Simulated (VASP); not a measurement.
# Dielectric function of KF (Carobbiite)

What does the band structure of KF (Carobbiite) give for its optical response? The cell is of the rock-salt type, one of the forms listed for this formula. The start is a cell from a database of measured crystal structures.

Main program and level: VASP 6.6.1; PBE; plane waves and PAW (K_sv, F).

### 1. Set-up

It takes space group Fm-3m (No. 225, cubic). Conventional cell: a = 5.344 Å, b = 5.344 Å, c = 5.344 Å, α = 90.00°, β = 90.00°, γ = 90.00°. Nearest to K lie 6 F at 2.67 Å. F has 6 K at 2.67 Å nearest. Farther neighbours and most contacts between anions are not listed.

### 2. Ground state

The ground state comes first.

File INCAR:

```
SYSTEM = KF
PREC = Accurate
ENCUT = 520
EDIFF = 1E-07
NELM = 100
ISMEAR = 0
SIGMA = 0.05
LREAL = .FALSE.
ALGO = Normal
GGA = PE
NBANDS = 14
LORBIT = 11
LWAVE = .FALSE.
LCHARG = .FALSE.
KPAR = 4
```

File POSCAR:

```
KF
1.0
    0.0000000000      2.6718500000      2.6718500000
    2.6718500000      0.0000000000      2.6718500000
    2.6718500000      2.6718500000      0.0000000000
K F
1 1
Direct
    0.0000000000      0.0000000000      0.0000000000
    0.5000000000      0.5000000000      0.5000000000
```

File KPOINTS:

```
Automatic mesh
0
Gamma
7 7 7
0 0 0
```

The projector-augmented-wave data sets are K_sv and F (PBE family, release 64).

Started as:

```console
$ mpirun -np 4 vasp_std
```

The log of the run:

```text
[banner, memory and clock lines left out]
running    4 mpi-ranks, on    1 nodes
 distrk:  each k-point on    1 cores,    4 groups
 distr:  one band on    1 cores,    1 groups

 POSCAR found type information on POSCAR K F
 POSCAR found :  2 types and       2 ions
 LDA part: xc-table for (Slater+PW92), standard interpolation
 POSCAR, INCAR and KPOINTS ok, starting setup
 FFT: planning ... GRIDC
 FFT: planning ... GRID_SOFT
 FFT: planning ... GRID
 WAVECAR not read
 entering main loop
       N       E                     dE             d eps       ncg     rms          rms(c)
DAV:   1     0.116312615458E+03    0.11631E+03   -0.84461E+03   560   0.111E+03
DAV:   2    -0.447243432941E+01   -0.12079E+03   -0.11191E+03   692   0.300E+02
DAV:   3    -0.942740197209E+01   -0.49550E+01   -0.49325E+01   720   0.557E+01
DAV:   4    -0.955182951663E+01   -0.12443E+00   -0.12441E+00   748   0.854E+00
DAV:   5    -0.955363054709E+01   -0.18010E-02   -0.18010E-02   724   0.960E-01    0.633E+00
DAV:   6    -0.831852116179E+01    0.12351E+01   -0.36873E+00   608   0.158E+01    0.397E+00
DAV:   7    -0.829127412527E+01    0.27247E-01   -0.90409E-02   670   0.243E+00    0.228E+00
DAV:   8    -0.828803843665E+01    0.32357E-02   -0.56748E-02   620   0.245E+00    0.219E-01
DAV:   9    -0.828953365450E+01   -0.14952E-02   -0.60766E-03   734   0.632E-01    0.127E-01
DAV:  10    -0.828998770832E+01   -0.45405E-03   -0.67189E-04   652   0.221E-01    0.620E-02
DAV:  11    -0.829014370610E+01   -0.15600E-03   -0.17676E-04   572   0.107E-01    0.211E-02
DAV:  12    -0.829013399376E+01    0.97123E-05   -0.30548E-05   698   0.469E-02    0.437E-03
DAV:  13    -0.829013476974E+01   -0.77598E-06   -0.44335E-06   608   0.183E-02    0.351E-03
DAV:  14    -0.829013462992E+01    0.13982E-06   -0.54508E-07   662   0.706E-03    0.644E-04
DAV:  15    -0.829013462936E+01    0.55866E-09   -0.20369E-08   394   0.142E-03
   1 F= -.82901346E+01 E0= -.82901346E+01  d E =-.117509E-15
```

It took 8.2 s on 4 MPI ranks of AMD EPYC 7R43, shared host; peak memory 0.49 GiB; 30 s of CPU time.

Lines that name or quote the potential files are left out of all logs, and their timing lines are given in words.

Parts of OUTCAR (step 2):

```text
ion  position               nearest neighbor table
   1  0.000  0.000  0.000-   2 2.67   2 2.67   2 2.67   2 2.67   2 2.67   2 2.67
   2  0.500  0.500  0.500-   1 2.67   1 2.67   1 2.67   1 2.67   1 2.67   1 2.67

  LATTYP: Found a face centered cubic cell.
 ALAT       =     5.3437000000

 Subroutine GETGRP returns: Found 48 space group operations
 (whereof 48 operations were pure point group operations)

The static configuration has the point symmetry O_h .

 Found     20 irreducible k-points:

   k-points           NKPTS =     20   k-points in BZ     NKDIM =     20   number of bands    NBANDS=     14

   dimension x,y,z NGX =    28 NGY =   28 NGZ =   28
   dimension x,y,z NGXF=    56 NGYF=   56 NGZF=   56

   ENCUT  =  520.0 eV  38.22 Ry    6.18 a.u.   7.03  7.03  7.03*2*pi/ulx,y,z

   NELECT =      16.0000    total number of electrons

 k-points in reciprocal lattice and weights: Automatic mesh
   0.00000000  0.00000000  0.00000000       0.003
   0.14285714  0.00000000  0.00000000       0.023
   0.28571429  0.00000000  0.00000000       0.023
   0.42857143  0.00000000  0.00000000       0.023
   0.14285714  0.14285714  0.00000000       0.017
   0.28571429  0.14285714  0.00000000       0.070
   0.42857143  0.14285714  0.00000000       0.070
  -0.42857143  0.14285714  0.00000000       0.070
  -0.28571429  0.14285714  0.00000000       0.070
[...]
-0.42857143  0.42857143  0.14285714       0.070
  -0.28571429  0.42857143  0.14285714       0.070

 average (electrostatic) potential at core
       1 -36.0909       2 -77.9501

 E-fermi :  -2.5382

 k-point     1 :       0.0000    0.0000    0.0000
  band No.  band energies     occupation
    ...
      4     -12.1924      2.00000
      5     -12.1924      2.00000
      6      -2.8046      2.00000
      7      -2.8046      2.00000
      8      -2.8046      2.00000
      9       3.3612      0.00000
     10       7.8747      0.00000
     11       7.8747      0.00000
     12       7.8747      0.00000
     13       9.5466      0.00000
    ...

 k-point     2 :       0.1429    0.0000    0.0000
  band No.  band energies     occupation
    ...
      4     -12.1995      2.00000
      5     -12.1995      2.00000
      6      -2.9825      2.00000
      7      -2.8722      2.00000
      8      -2.8722      2.00000
      9       3.9188      0.00000
     10       7.5696      0.00000
     11       8.1451      0.00000
     12       8.1451      0.00000
     13       9.7347      0.00000
    ...

 k-point     3 :       0.2857    0.0000    0.0000
  band No.  band energies     occupation
    ...
      4     -12.2151      2.00000
      5     -12.2151      2.00000
      6      -3.3261      2.00000
      7      -3.0199      2.00000
      8      -3.0199      2.00000
      9       5.2250      0.00000
     10       7.2503      0.00000
     11       8.7633      0.00000
     12       8.7633      0.00000
     13      10.3301      0.00000
    ...

  Total        0.3389265      0.3389265      0.3389265     -0.0000000     -0.0000000      0.0000000
  in kB       14.2347513     14.2347513     14.2347513     -0.0000000     -0.0000000      0.0000000
  external PRESSURE =      14.2347513 kB  Pullay stress =       0.0000000 kB

  energy-cutoff  :      520.00
  volume of cell :       38.15
      direct lattice vectors                 reciprocal lattice vectors
     0.000000000  2.671850000  2.671850000    -0.187136254  0.187136254  0.187136254
     2.671850000  0.000000000  2.671850000     0.187136254 -0.187136254  0.187136254
     2.671850000  2.671850000  0.000000000     0.187136254  0.187136254 -0.187136254

 POSITION                                       TOTAL-FORCE (eV/Angst)
 -----------------------------------------------------------------------------------
      0.00000      0.00000      0.00000        -0.000000     -0.000000     -0.000000
      2.67185      2.67185      2.67185         0.000000      0.000000      0.000000
 -----------------------------------------------------------------------------------
    total drift:                                0.000000      0.000000      0.000000

  FREE ENERGIE OF THE ION-ELECTRON SYSTEM (eV)
  ---------------------------------------------------
  free  energy   TOTEN  =        -8.2901346294 eV

  energy  without entropy=       -8.2901346294  energy(sigma->0) =       -8.29013463

 total charge
# of ion       s       p       d       tot
------------------------------------------
    1        1.958   5.593   0.033   7.584
    2        1.730   4.353   0.000   6.084
--------------------------------------------------
tot          3.689   9.946   0.033  13.668

[... 3 further parts left out ...]
```

The gap is read on the k-mesh alone, so it is an upper bound where the band edges lie off the mesh.

This step gave:

| Property | Result |
| --- | --- |
| free energy (TOTEN) | -8.290 eV |
| Fermi energy | -2.538 eV |
| pressure | 1.423 GPa |
| gap on the k-mesh | 6.166 eV |
| least direct gap on the k-mesh | 6.166 eV |

The cell has a gap of 6.17 eV on this mesh.

### 3. Spectrum

LOPTICS sums the direct transitions; the mesh is finer and NBANDS larger than for the ground state.

INCAR: that of step 2 with these lines changed.

```diff
@@ -10,4 +10,3 @@
 GGA = PE
-NBANDS = 14
-LORBIT = 11
+NBANDS = 28
 LWAVE = .FALSE.
@@ -15 +14,4 @@
 KPAR = 4
+LOPTICS = .TRUE.
+NEDOS = 2000
+CSHIFT = 0.1
```

POSCAR is that of step 2.

File KPOINTS:

```
Automatic mesh
0
Gamma
11 11 11
0 0 0
```

Started as:

```console
$ mpirun -np 4 vasp_std
```

The log of the run:

```text
[... set-up lines as in an earlier step ...]
 entering main loop
       N       E                     dE             d eps       ncg     rms          rms(c)
DAV:   1     0.122552944586E+03    0.12255E+03   -0.72107E+03  3136   0.555E+02
DAV:   2    -0.555034230007E+01   -0.12810E+03   -0.11302E+03  3708   0.185E+02
DAV:   3    -0.947837411589E+01   -0.39280E+01   -0.38979E+01  4264   0.293E+01
DAV:   4    -0.955194376750E+01   -0.73570E-01   -0.73525E-01  3860   0.369E+00
DAV:   5    -0.955357092474E+01   -0.16272E-02   -0.16271E-02  3900   0.525E-01    0.633E+00
DAV:   6    -0.832080831799E+01    0.12328E+01   -0.13467E+00  3424   0.791E+00    0.430E+00
DAV:   7    -0.829213850759E+01    0.28670E-01   -0.63161E-02  3976   0.135E+00    0.213E+00
DAV:   8    -0.828667143346E+01    0.54671E-02   -0.37403E-02  3716   0.111E+00    0.278E-01
DAV:   9    -0.828920614983E+01   -0.25347E-02   -0.21646E-03  4060   0.278E-01    0.124E-01
DAV:  10    -0.829003805849E+01   -0.83191E-03   -0.46341E-04  3444   0.121E-01    0.688E-02
DAV:  11    -0.829009392132E+01   -0.55863E-04   -0.41690E-05  3852   0.461E-02    0.270E-02
DAV:  12    -0.829010355770E+01   -0.96364E-05   -0.67914E-06  3484   0.160E-02    0.308E-03
DAV:  13    -0.829010410652E+01   -0.54881E-06   -0.73775E-07  3932   0.506E-03    0.125E-03
DAV:  14    -0.829010401358E+01    0.92936E-07   -0.67124E-08  3476   0.162E-03
   1 F= -.82901040E+01 E0= -.82901040E+01  d E =-.671056E-12
 optical routines
 imaginary and real dielectric function
 recalculating local potential from charge density
 direction            1
 direction            2
 direction            3
```

Wall time 33 s (4 MPI ranks); peak memory 0.77 GiB; 2.1 min of CPU time.

From OUTCAR (step 3):

```text
The static configuration has the point symmetry O_h .

 Found     56 irreducible k-points:

   k-points           NKPTS =     56   k-points in BZ     NKDIM =     56   number of bands    NBANDS=     28

   NELECT =      16.0000    total number of electrons

 E-fermi :  -2.5872

 k-point     2 :       0.0909    0.0000    0.0000
  band No.  band energies     occupation
    ...
      4     -12.1954      2.00000
      5     -12.1954      2.00000
      6      -2.8820      2.00000
      7      -2.8332      2.00000
      8      -2.8332      2.00000
      9       3.5953      0.00000
     10       7.7312      0.00000
     11       7.9877      0.00000
     12       7.9877      0.00000
     13       9.6226      0.00000
    ...

 k-point     3 :       0.1818    0.0000    0.0000
  band No.  band energies     occupation
    ...
      4     -12.2033      2.00000
      5     -12.2033      2.00000
      6      -3.0733      2.00000
      7      -2.9090      2.00000
      8      -2.9090      2.00000
      9       4.2321      0.00000
     10       7.4472      0.00000
     11       8.2976      0.00000
     12       8.2976      0.00000
     13       9.8530      0.00000
    ...

  Total        0.3384123      0.3384123      0.3384123      0.0000000      0.0000000     -0.0000000
  in kB       14.2131541     14.2131541     14.2131541      0.0000000      0.0000000     -0.0000000
  external PRESSURE =      14.2131541 kB  Pullay stress =       0.0000000 kB

  FREE ENERGIE OF THE ION-ELECTRON SYSTEM (eV)
  ---------------------------------------------------
  free  energy   TOTEN  =        -8.2901040136 eV

  energy  without entropy=       -8.2901040136  energy(sigma->0) =       -8.29010401

 plasma frequency squared (from intraband transitions) (eV^2)
  --------------------------------------------------------------------------------------
       0.000      -0.000       0.000
      -0.000       0.000       0.000
       0.000       0.000       0.000

[... 9 parts as in an earlier step ...]

[... 4 further parts left out ...]
```

These are independent-particle spectra without excitons or local fields, and fine structure depends on the mesh and on CSHIFT.

Numbers from this step:

```
Fermi energy : -2.587 eV
pressure     : 1.421 GPa
```

The imaginary dielectric function, xx has structure finer than the step of the table below, so its rows give means over 1 eV, whole bins alone (the curve runs from 0 to 25.0 eV). Peaks (eV: height): 10.4: 1.84, 11.8: 1.46, 13.5: 1.31, 18.9: 2.85, 21.3: 3.76, 22.9: 3.27, 23.7: 2.54.

Absorption under the direct gap is the tail of the CSHIFT broadening, and fine structure depends on the mesh. Table of imaginary dielectric function, xx by photon energy; means over each step:

photon energy (eV), imaginary dielectric function, xx and a bar:
```
        1       0.00 
        2       0.00 
        3       0.00 
        4       0.01 
        5       0.01 
        6       0.10 #
        7       0.39 #####
        8       0.64 ########
        9       1.11 ##############
       10       1.54 ###################
       11       0.91 ###########
       12       1.11 ##############
       13       0.96 ############
       14       0.85 ##########
       15       0.58 #######
       16       0.68 ########
       17       0.49 ######
       18       1.18 ##############
       19       2.42 ##############################
       20       1.31 ################
       21       2.34 #############################
       22       2.15 ##########################
       23       2.45 ##############################
       24       1.73 #####################
```

Real dielectric function, xx against photon energy:

```tsv
photon energy (eV)	real dielectric function, xx
0	2.07
1	2.07
2	2.09
3	2.13
4	2.19
5	2.29
6	2.53
7	2.62
8	2.50
9	2.56
10	2.14
11	1.57
12	1.36
13	1.66
14	1.38
15	1.93
16	1.65
17	2.13
18	3.00
19	1.31
20	1.03
21	2.70
22	0.884
23	0.0325
24	-0.663
```

(Continued in part 2 of 2.)

[Lines on the potential files, build, host, timing and source positions are cut from VASP's logs without a mark.]

[Logs are printed without paths, hosts, clocks, repeated set-up lines and the standing remarks that a program may print on its own settings, such as how far it seeks lower states.]

[Hosts, paths, dates, database ids (printed as entryN), source tags and the programs' standing remarks are cut or masked in the printed files.]
